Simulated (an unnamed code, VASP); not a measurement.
# MnAs: VASP beside the unnamed code, part 2 of 2

One calculation is typed for both programs; each brings its own data sets and cutoff. How far apart do they land?  The cell comes out of the VASP series on this material, whose earlier steps may have relaxed, scaled or displaced it; both programs get it as it stands.

VASP 6.6.1 and the unnamed code.

So far: The starting structure; the unnamed code: relaxation of cell and atoms, PBEsol.

### Step 3. VASP: relaxation of cell and atoms, PBEsol

Level of this step: PBEsol, spin-polarised from a ferromagnetic start; plane waves and PAW (As, Mn_pv) (VASP).

The same cell, functional, mesh and smearing now go to VASP, with its own data sets and cutoff.

Lines of VASP's logs that name or quote its potential files are left out.

Contents of INCAR:

```
SYSTEM = MnAs
PREC = Accurate
ENCUT = 450
EDIFF = 1E-06
NELM = 100
ISMEAR = 1
SIGMA = 0.15
LREAL = .FALSE.
ALGO = Normal
GGA = PS
NBANDS = 26
ISPIN = 2
MAGMOM = 0 0 4 4
LMAXMIX = 4
LORBIT = 11
LWAVE = .FALSE.
LCHARG = .FALSE.
KPAR = 4
IBRION = 2
NSW = 50
ISIF = 3
EDIFFG = -0.01
```

Contents of POSCAR:

```
MnAs
1.0
    3.5817834865      0.0000000000      0.0000000000
   -1.7908917433      3.1019154902      0.0000000000
    0.0000000000      0.0000000000      5.3419345149
As Mn
2 2
Direct
    0.6666666667      0.3333333333      0.7500000000
    0.3333333333      0.6666666667      0.2500000000
    0.0000000000      0.0000000000      0.5000000000
    0.0000000000      0.0000000000      0.0000000000
```

Contents of KPOINTS:

```
Automatic mesh
0
Gamma
12 12 6
0 0 0
```

PAW data sets: As and Mn_pv (PBE family, release 64).

Run with:

```console
$ mpirun -np 4 vasp_std
```

Numbers of over 12 decimals in the logs are rounded to 6 here.

The program printed:

```text
[banner, memory and clock lines left out]
running    4 mpi-ranks, on    1 nodes
 distrk:  each k-point on    1 cores,    4 groups
 distr:  one band on    1 cores,    1 groups

 POSCAR found type information on POSCAR AsMn
 POSCAR found :  2 types and       4 ions
|                                                                             |
|               ----> ADVICE to this user running VASP <----                  |
|                                                                             |
|     You enforced a specific xc type in the INCAR file but a different       |
|     [... a line on the potential file left out ...]
|     I HOPE YOU KNOW WHAT YOU ARE DOING!                                     |
|                                                                             |

 LDA part: xc-table for (Slater+PW92), standard interpolation
 POSCAR, INCAR and KPOINTS ok, starting setup
 FFT: planning ... GRIDC
 FFT: planning ... GRID_SOFT
 FFT: planning ... GRID
 WAVECAR not read
 entering main loop
       N       E                     dE             d eps       ncg     rms          rms(c)
DAV:   1     0.328593112368E+03    0.32859E+03   -0.18663E+04  8416   0.140E+03
DAV:   2    -0.133742990719E+02   -0.34197E+03   -0.32852E+03  7978   0.405E+02
DAV:   3    -0.325447933446E+02   -0.19170E+02   -0.18667E+02  9220   0.103E+02
DAV:   4    -0.329345922185E+02   -0.38980E+00   -0.38809E+00  8596   0.142E+01
DAV:   5    -0.329395394658E+02   -0.49472E-02   -0.49463E-02  8952   0.182E+00    0.219E+01
DAV:   6    -0.332871853135E+02   -0.34765E+00   -0.33097E+01  8360   0.614E+01    0.186E+01
DAV:   7    -0.305608464925E+02    0.27263E+01   -0.14212E+01  8228   0.428E+01    0.583E+00
DAV:   8    -0.305372796731E+02    0.23567E-01   -0.88837E-01  8332   0.589E+00    0.250E+00
DAV:   9    -0.305184980093E+02    0.18782E-01   -0.90795E-02  8510   0.280E+00    0.918E-01
DAV:  10    -0.305183335142E+02    0.16450E-03   -0.80037E-03  8350   0.733E-01    0.355E-01
DAV:  11    -0.305186163754E+02   -0.28286E-03   -0.92306E-04  8864   0.254E-01    0.113E-01
DAV:  12    -0.305185916637E+02    0.24712E-04   -0.23738E-04  8546   0.132E-01    0.387E-02
DAV:  13    -0.305185963069E+02   -0.46432E-05   -0.31726E-05  8406   0.427E-02    0.157E-02
DAV:  14    -0.305185976191E+02   -0.13123E-05   -0.18476E-06  6546   0.134E-02    0.622E-03
DAV:  15    -0.305185973669E+02    0.25226E-06   -0.73234E-07  4308   0.575E-03
   1 F= -.30518597E+02 E0= -.30518334E+02  d E =-.305186E+02  mag=     4.9802
 curvature:   0.00 expect dE= 0.000E+00 dE for cont linesearch  0.000E+00
 trial: gam= 0.00000 g(F)=  0.189E-49 g(S)=  0.554E-03 ort = 0.000E+00 (trialstep = 0.100E+01)
 search vector abs. value=  0.554E-03
 bond charge predicted
       N       E                     dE             d eps       ncg     rms          rms(c)
DAV:   1    -0.305342246253E+02   -0.15627E-01   -0.18306E-01  8234   0.515E+00    0.122E+00
DAV:   2    -0.305362950053E+02   -0.20704E-02   -0.16662E-01  8322   0.472E+00    0.136E+00
DAV:   3    -0.305191628264E+02    0.17132E-01   -0.43665E-02  8270   0.252E+00    0.188E-01
DAV:   4    -0.305189489221E+02    0.21390E-03   -0.20024E-03  8082   0.207E-01    0.122E-01
DAV:   5    -0.305187890119E+02    0.15991E-03   -0.59366E-04  8850   0.225E-01    0.360E-02
DAV:   6    -0.305187900716E+02   -0.10596E-05   -0.21090E-05  8146   0.374E-02    0.181E-02
DAV:   7    -0.305187881019E+02    0.19697E-05   -0.22302E-06  7430   0.109E-02    0.749E-03
DAV:   8    -0.305187877829E+02    0.31903E-06   -0.32905E-07  4182   0.450E-03
   2 F= -.30518788E+02 E0= -.30518613E+02  d E =-.190416E-03  mag=     4.9291
 trial-energy change:   -0.000190  1 .order   -0.000191   -0.000554    0.000171
 step:   0.7639(harm=  0.7639)  dis= 0.00000  next Energy=   -30.518809 (dE=-0.211E-03)
 reached required accuracy - stopping structural energy minimisation
```

OUTCAR, selected parts (step 3):

```text
ion  position               nearest neighbor table
   1  0.667  0.333  0.750-   3 2.46   4 2.46   3 2.46   4 2.46   3 2.46   4 2.46
   2  0.333  0.667  0.250-   3 2.46   4 2.46   3 2.46   4 2.46   3 2.46   4 2.46
   3  0.000  0.000  0.500-   1 2.46   2 2.46   1 2.46   2 2.46   1 2.46   2 2.46   4 2.67   4 2.67

  LATTYP: Found a hexagonal cell.
 ALAT       =     3.5817834865
 C/A-ratio  =     1.4914174838

 Subroutine GETGRP returns: Found 24 space group operations
 (whereof 12 operations were pure point group operations)

The static configuration has the point symmetry D_3d.
 The point group associated with its full space group is D_6h.

 Found     76 irreducible k-points:

   k-points           NKPTS =     76   k-points in BZ     NKDIM =     76   number of bands    NBANDS=     26

   dimension x,y,z NGX =    28 NGY =   28 NGZ =   40
   dimension x,y,z NGXF=    56 NGYF=   56 NGZF=   80

   ENCUT  =  450.0 eV  33.07 Ry    5.75 a.u.   6.20  6.20  9.24*2*pi/ulx,y,z

   NELECT =      36.0000    total number of electrons

 k-points in reciprocal lattice and weights: Automatic mesh
   0.00000000  0.00000000  0.00000000       0.001
   0.08333333  0.00000000  0.00000000       0.007
   0.16666667  0.00000000  0.00000000       0.007
   0.25000000  0.00000000  0.00000000       0.007
   0.33333333  0.00000000  0.00000000       0.007
   0.41666667 -0.00000000  0.00000000       0.007
   0.50000000  0.00000000  0.00000000       0.003
   0.08333333  0.08333333  0.00000000       0.007
   0.16666667  0.08333333  0.00000000       0.014
[...]
0.33333333  0.25000000  0.50000000       0.014
   0.33333333  0.33333333  0.50000000       0.002

 average (electrostatic) potential at core
       1 -46.5779       2 -46.5779       3 -66.4518       4 -66.4518

 E-fermi :   8.1309

 spin component 1
 k-point     1 :       0.0000    0.0000    0.0000
  band No.  band energies     occupation
    ...
     14       5.2919      1.00000
     15       5.6558      1.00000
     16       5.6558      1.00000
     17       6.8217      1.00000
     18       6.8217      1.00000
     19       8.5817     -0.00009
     20       8.8603     -0.00000
     21       8.8603     -0.00000
     22      10.2421     -0.00000
     23      11.8098      0.00000
    ...

 k-point     2 :       0.0833    0.0000    0.0000
  band No.  band energies     occupation
    ...
     14       5.2375      1.00000
     15       5.5434      1.00000
     16       5.6962      1.00000
     17       6.7827      1.00000
     18       6.8185      1.00000
     19       8.3713     -0.02294
     20       8.5544     -0.00024
     21       8.7298     -0.00000
     22      10.3883     -0.00000
     23      10.9594     -0.00000
    ...

 k-point     3 :       0.1667    0.0000    0.0000
  band No.  band energies     occupation
    ...
     15       5.2575      1.00000
     16       5.8099      1.00000
     17       6.7008      1.00000
     18       6.8097      1.00000
     19       7.5057      1.00000
     20       8.3380     -0.03247
     21       8.4610     -0.00397
     22      10.1276     -0.00000
     23      10.6769     -0.00000
     24      11.7442      0.00000
    ...

 k-point     4 :       0.2500    0.0000    0.0000
  band No.  band energies     occupation
    ...
     16       5.9740      1.00000
     17       6.6178      1.00000
     18       6.7983      1.00000
     19       6.9154      1.00000
     20       7.7593      1.00128
     21       8.2563      0.00133
     22       9.3657     -0.00000
     23      10.7671     -0.00000
     24      11.8740      0.00000
     25      13.4074      0.00000
    ...

 k-point     5 :       0.3333    0.0000    0.0000
  band No.  band energies     occupation
    ...
     17       6.5492      1.00000
     18       6.5994      1.00000
     19       6.7880      1.00000
     20       7.1182      1.00000
     21       7.8612      1.01451
     22       8.7926     -0.00000
     23      10.4976     -0.00000
     24      12.0541      0.00000
     25      13.3076      0.00000
     26      14.5480      0.00000

 k-point     6 :       0.4167   -0.0000    0.0000
  band No.  band energies     occupation
    ...
     17       6.4064      1.00000
     18       6.5012      1.00000
     19       6.5086      1.00000
     20       6.7819      1.00000
     21       7.3087      1.00000
     22       8.4915     -0.00176
     23      10.1874     -0.00000
     24      12.1928      0.00000
     25      13.3170      0.00000
     26      13.8903      0.00000

  Total        0.0386133      0.0386133      0.0378929     -0.0000000      0.0000000      0.0000000
  in kB        1.0470289      1.0470289      1.0274969     -0.0000000      0.0000000      0.0000000
  external PRESSURE =       1.0405182 kB  Pullay stress =       0.0000000 kB

  energy-cutoff  :      450.00
  volume of cell :       59.09
      direct lattice vectors                 reciprocal lattice vectors
     3.576747430  0.000000000  0.000000000     0.279583622  0.161417679 -0.000000000
    -1.788373715  3.097554138 -0.000000000    -0.000000000  0.322835358  0.000000000
     0.000000000  0.000000000  5.333118752    -0.000000000  0.000000000  0.187507544

 POSITION                                       TOTAL-FORCE (eV/Angst)
 -----------------------------------------------------------------------------------
      1.78837      1.03252      3.99984        -0.000000      0.000000      0.000000
     -0.00000      2.06504      1.33328         0.000000     -0.000000      0.000000
      0.00000      0.00000      2.66656         0.000000      0.000000      0.000000
      0.00000      0.00000      0.00000        -0.000000      0.000000      0.000000
 -----------------------------------------------------------------------------------
    total drift:                               -0.000000      0.000000      0.000000

  FREE ENERGIE OF THE ION-ELECTRON SYSTEM (eV)
  ---------------------------------------------------
  free  energy   TOTEN  =       -30.5187877829 eV

  energy  without entropy=      -30.5182642099  energy(sigma->0) =      -30.51861326

 reached required accuracy - stopping structural energy minimisation

 total charge
# of ion       s       p       d       tot
------------------------------------------
    1        1.211   1.562   0.079   2.852
    2        1.211   1.562   0.079   2.852
    3        0.313   6.308   5.195  11.816
    4        0.313   6.308   5.195  11.816
--------------------------------------------------
tot          3.050  15.739  10.547  29.336

 magnetization (x)
# of ion       s       p       d       tot
------------------------------------------
    1       -0.003  -0.097   0.007  -0.093
    2       -0.003  -0.097   0.007  -0.093
    3        0.026   0.024   2.460   2.510
    4        0.026   0.024   2.460   2.510
--------------------------------------------------
tot          0.046  -0.147   4.934   4.834

[... 6 further parts left out ...]
```

CONTCAR:

```
MnAs
   1.00000000000000
     3.5767474303337283    0.0000000000000812    0.0000000000000000
    -1.7883737152167236    3.0975541376249338   -0.0000000000000000
     0.0000000000000000    0.0000000000000000    5.3331187519351984
  As              Mn
     2     2
Direct
     0.6666666667000030    0.3333333332999970    0.7500000000000000
     0.3333333332999970    0.6666666667000030    0.2500000000000000
     0.0000000000000000    0.0000000000000000    0.5000000000000000
     0.0000000000000000    0.0000000000000000    0.0000000000000000
```

The run keeps the 24 symmetry operations of its start, so it cannot find a distortion of lower symmetry.

### Step 4. Side by side

Known differences besides the PAW data sets themselves: both relaxations stop at a tolerance, which leaves soft axes loose, and VASP keeps its plane-wave basis; the data sets hold 60 valence electrons in the unnamed code (default PAW (the set named soft_2) files) and 36 in VASP; the cutoff is 420 eV in the unnamed code and 450 eV in VASP; the unnamed code makes its cores anew for this functional, VASP keeps those of its PBE data sets; VASP leaves aspherical gradient terms in its spheres out (LASPH is not set), the unnamed code keeps them; the unnamed code adds a Pulay correction to the stress that steers its cell, VASP none; site moments are counted in spheres of each program's own size. Total energies have different zeros and are not compared.

The two programs side by side:

```tsv
quantity	unnamed code	VASP	difference
volume (Å³)	59.15	59.09	+0.11 %
edge a after relaxation, in the typed setting (Å)	3.579	3.577	+0.06 %
edge c after relaxation, in the typed setting (Å)	5.333	5.333	-0.01 %
total moment (μB)	4.96	4.93	+0.03
moment on Mn4 (μB)	2.45	2.51	-0.06
moment on Mn3 (μB)	2.45	2.51	-0.06
moment on As2 (μB)	-0.08	-0.09	+0.01
moment on As1 (μB)	-0.08	-0.09	+0.01
```

The walks stopped with 0.00 GPa left in the unnamed code and 0.10 GPa in VASP; each walk ends within a tolerance, so the volume difference is uncertain by about these residues over the bulk modulus, most in soft cells.

### Step 5. Summary of results

| Property | Result |
| --- | --- |
| difference in volume (relaxation of cell and atoms, PBEsol) | 0.11 % |

The difference in volume is 0.11 % (relaxation of cell and atoms, PBEsol), within the 1.2 % picked in this series as the mark of a large difference, as far as the stopping tolerances let one tell. 1 further run on this material is not shown. How closely two codes agree says nothing of how well the functional describes the real material.

[Lines on the potential files, build, host, timing and source positions are cut from VASP's logs without a mark.]

[Logs are printed without paths, hosts, clocks, repeated set-up lines and the standing remarks that a program may print on its own settings, such as how far it seeks lower states.]

[Hosts, paths, dates, database ids (printed as entryN), source tags and the programs' standing remarks are cut or masked in the printed files.]
